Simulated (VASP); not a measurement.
# TaS2: input slips in a relaxation and what they do, part 2 of 2

Some relaxations of TaS2 get a fault in the input on purpose. Which of them show, and how? The starting structure is a cell with measured lattice constants from the literature and the atomic positions of a computed structure of the Materials Project. The first relaxation on each setting starts from this cell expanded by 3 % in volume.

VASP 6.6.1.

Results so far: reference 18.86 Å³ an atom; an ionic step far too long 18.87 Å³ an atom; a leftover external pressure of 100 kbar 16.19 Å³ an atom.

### Step 5. Relaxation with only the volume free (ISIF = 7) (continued)

Level of this step: PBEsol; plane waves and PAW (Ta_pv, S) (VASP).

Parts of OUTCAR (step 5):

```text
  Total       -0.8060370     -0.8060370      1.6180382      0.0000000      0.0000000     -0.0000000
  in kB      -21.5948095    -21.5948095     43.3494117      0.0000000      0.0000000     -0.0000000
  external PRESSURE =       0.0532642 kB  Pullay stress =       0.0000000 kB

 POSITION                                       TOTAL-FORCE (eV/Angst)
 -----------------------------------------------------------------------------------
      0.00000      0.00000      0.00000        -0.000000      0.000000      0.000000
     -0.00000      1.96479      1.46510        -0.000000     -0.000000      0.604132
      1.70156      0.98240      4.49743         0.000000      0.000000     -0.604132
 -----------------------------------------------------------------------------------
    total drift:                                0.000000     -0.000000      0.000000

  FREE ENERGIE OF THE ION-ELECTRON SYSTEM (eV)
  ---------------------------------------------------
  free  energy   TOTEN  =       -24.5086275675 eV

  energy  without entropy=      -24.5074964513  energy(sigma->0) =      -24.50825053

[... 1 part as in an earlier step ...]

[... 2 further parts left out ...]
[key lines of the parts left out:]
E-fermi :   5.1015
```

With only the volume free, forces and the rest of the stress can never meet EDIFFG, so the run used up its 50 ionic steps.

### Step 6. Relaxation with a smearing far too wide

A slip made on purpose: a smearing far too wide. Against step 2 the input has ISMEAR = 0 and SIGMA = 2 (also changed: NELM).

The input, INCAR:

```
SYSTEM = TaS2
PREC = Accurate
ENCUT = 450
EDIFF = 1E-06
NELM = 60
ISMEAR = 0
SIGMA = 2
LREAL = .FALSE.
ALGO = Normal
GGA = PS
NBANDS = 17
LASPH = .TRUE.
LORBIT = 11
LWAVE = .FALSE.
LCHARG = .FALSE.
KPAR = 4
IBRION = 2
NSW = 50
ISIF = 3
EDIFFG = -0.006
```

The input, POSCAR:

```
TaS2
1.0
    3.3993291148      0.0000000000      0.0000000000
   -1.6996645575      2.9439053693      0.0000000000
    0.0000000000      0.0000000000      5.9558948868
Ta S
1 2
Direct
    0.0000000000      0.0000000000      0.0000000000
    0.3333333333      0.6666666667      0.2457178800
    0.6666666667      0.3333333333      0.7542821200
```

The input, KPOINTS:

```
Automatic mesh
0
Gamma
12 12 6
0 0 0
```

Potentials, in the order of the species: Ta_pv and S (PBE family, release 64).

The run is started by

```
mpirun -np 4 vasp_std
```

Output:

```text
[... set-up lines as in an earlier step ...]
 entering main loop
       N       E                     dE             d eps       ncg     rms          rms(c)
DAV:   1     0.136065138581E+03    0.13607E+03   -0.10742E+04  3400   0.109E+03
DAV:   2    -0.210045562809E+02   -0.15707E+03   -0.15436E+03  4357   0.280E+02
DAV:   3    -0.269839174565E+02   -0.59794E+01   -0.59240E+01  4604   0.533E+01
DAV:   4    -0.270537981771E+02   -0.69881E-01   -0.69692E-01  4515   0.616E+00
[...]
DAV:  12    -0.257446900491E+02   -0.17137E-04   -0.33991E-05  4308   0.447E-02    0.119E-02
DAV:  13    -0.257446880682E+02    0.19809E-05   -0.12799E-05  4044   0.242E-02    0.183E-03
DAV:  14    -0.257446882420E+02   -0.17380E-06   -0.10061E-06  2448   0.709E-03
   1 F= -.25744688E+02 E0= -.24478636E+02  d E =-.257447E+02
[... from here on, the cycles between the ionic steps are left out ...]
   2 F= -.25716017E+02 E0= -.24349868E+02  d E =0.286716E-01
   3 F= -.25772368E+02 E0= -.24468853E+02  d E =-.276797E-01
   5 F= -.25778529E+02 E0= -.24484110E+02  d E =-.615338E-02
   7 F= -.25782119E+02 E0= -.24497882E+02  d E =-.974372E-02
   9 F= -.25782883E+02 E0= -.24503324E+02  d E =-.763773E-03
  11 F= -.25782953E+02 E0= -.24505762E+02  d E =-.833859E-03
  13 F= -.25783108E+02 E0= -.24505732E+02  d E =-.155123E-03
  15 F= -.25783723E+02 E0= -.24505606E+02  d E =-.769445E-03
  17 F= -.25784682E+02 E0= -.24503368E+02  d E =-.172871E-02
  19 F= -.25784678E+02 E0= -.24504196E+02  d E =-.172460E-02
  21 F= -.25784701E+02 E0= -.24503815E+02  d E =-.174767E-02
  23 F= -.25784804E+02 E0= -.24500852E+02  d E =-.102562E-03
  25 F= -.25784808E+02 E0= -.24502060E+02  d E =-.107030E-03
  27 F= -.25784812E+02 E0= -.24501423E+02  d E =-.111348E-03
  29 F= -.25784813E+02 E0= -.24501713E+02  d E =-.111744E-03
  31 F= -.25784831E+02 E0= -.24502856E+02  d E =-.185878E-04
  33 F= -.25784840E+02 E0= -.24503153E+02  d E =-.850425E-05
  34 F= -.25784853E+02 E0= -.24503217E+02  d E =-.217954E-04
  35 F= -.25784854E+02 E0= -.24503181E+02  d E =-.227135E-04
[...]
reached required accuracy - stopping structural energy minimisation
```

Elapsed: 1.9 min, on 4 MPI ranks of Intel Xeon 6975P-C (Granite Rapids), shared host; peak memory 0.9 GiB; 7.5 min of CPU time.

From OUTCAR (step 6):

```text
  Total        0.0086794      0.0086794      0.0124708     -0.0000000     -0.0000000     -0.0000000
  in kB        0.2376931      0.2376931      0.3415236     -0.0000000     -0.0000000     -0.0000000
  external PRESSURE =       0.2723033 kB  Pullay stress =       0.0000000 kB

 POSITION                                       TOTAL-FORCE (eV/Angst)
 -----------------------------------------------------------------------------------
      0.00000      0.00000      0.00000         0.000000      0.000000      0.000000
     -0.00000      1.94765      1.52913         0.000000     -0.000000      0.004745
      1.68671      0.97383      4.40711        -0.000000      0.000000     -0.004745
 -----------------------------------------------------------------------------------
    total drift:                                0.000000      0.000000      0.000000

  FREE ENERGIE OF THE ION-ELECTRON SYSTEM (eV)
  ---------------------------------------------------
  free  energy   TOTEN  =       -25.7848541559 eV

  energy  without entropy=      -23.2215081138  energy(sigma->0) =      -24.50318113

[... 2 parts as in an earlier step ...]

[... 2 further parts left out ...]
[key lines of the parts left out:]
E-fermi :   5.1669
```

With a smearing far too wide the cell ends at 19.501 Å³ an atom, +3.41 % from the reference.

### Step 7. The runs compared

```csv
run,ended,volume (Å³/atom),change (%),pressure left (GPa),core minutes
reference,converged,18.859,-,0.0,5.23
an ionic step far too long,converged,18.868,0.05,0.02,3.8
a leftover external pressure of 100 kbar,converged,16.186,-14.17,10.0,3.8
only the volume free (ISIF = 7),not converged,-,-,-,6.07
a smearing far too wide,converged,19.501,3.41,0.03,7.6
```

Core minutes are wall time times ranks, summed over the relaxations behind a row (those for a bulk modulus apart), on shared hosts.

### Step 8. What came out

* volume of the reference: 18.86 Å³/atom
* volume against the reference, an ionic step far too long: +0.05 %
* volume against the reference, a leftover external pressure of 100 kbar: -14.17 %
* volume against the reference, a smearing far too wide: +3.41 %
* run with only the volume free (ISIF = 7): not converged

What this shows: The run with only the volume free (ISIF = 7) didn't converge. Finished, but with signs in the output that stand out against the reference: an ionic step far too long, with the volume changed by less than 0.1 % (signs: an energy that rises by up to 0.5 eV an atom on the way); a leftover external pressure of 100 kbar, with the volume changed by -14.2 %, a by -2.9 % and c by -8.9 % (signs: the Pulay stress that OUTCAR prints, which here is the typed pressure); a smearing far too wide, with the volume changed by +3.4 % (signs: 3.5 GPa at the first ionic step (of the first relaxations, not shown; reference: 0.5 GPa) and a large entropy term in the energy). The reference was restarted once and the runs with a slip weren't, so their cells may not have settled fully. Further runs on this material are not shown.

[Lines on the potential files, build, host, timing and source positions are cut from VASP's logs without a mark.]

[Logs are printed without paths, hosts, clocks, repeated set-up lines and the standing remarks that a program may print on its own settings, such as how far it seeks lower states.]

[Hosts, paths, dates, database ids (printed as entryN), source tags and the programs' standing remarks are cut or masked in the printed files.]
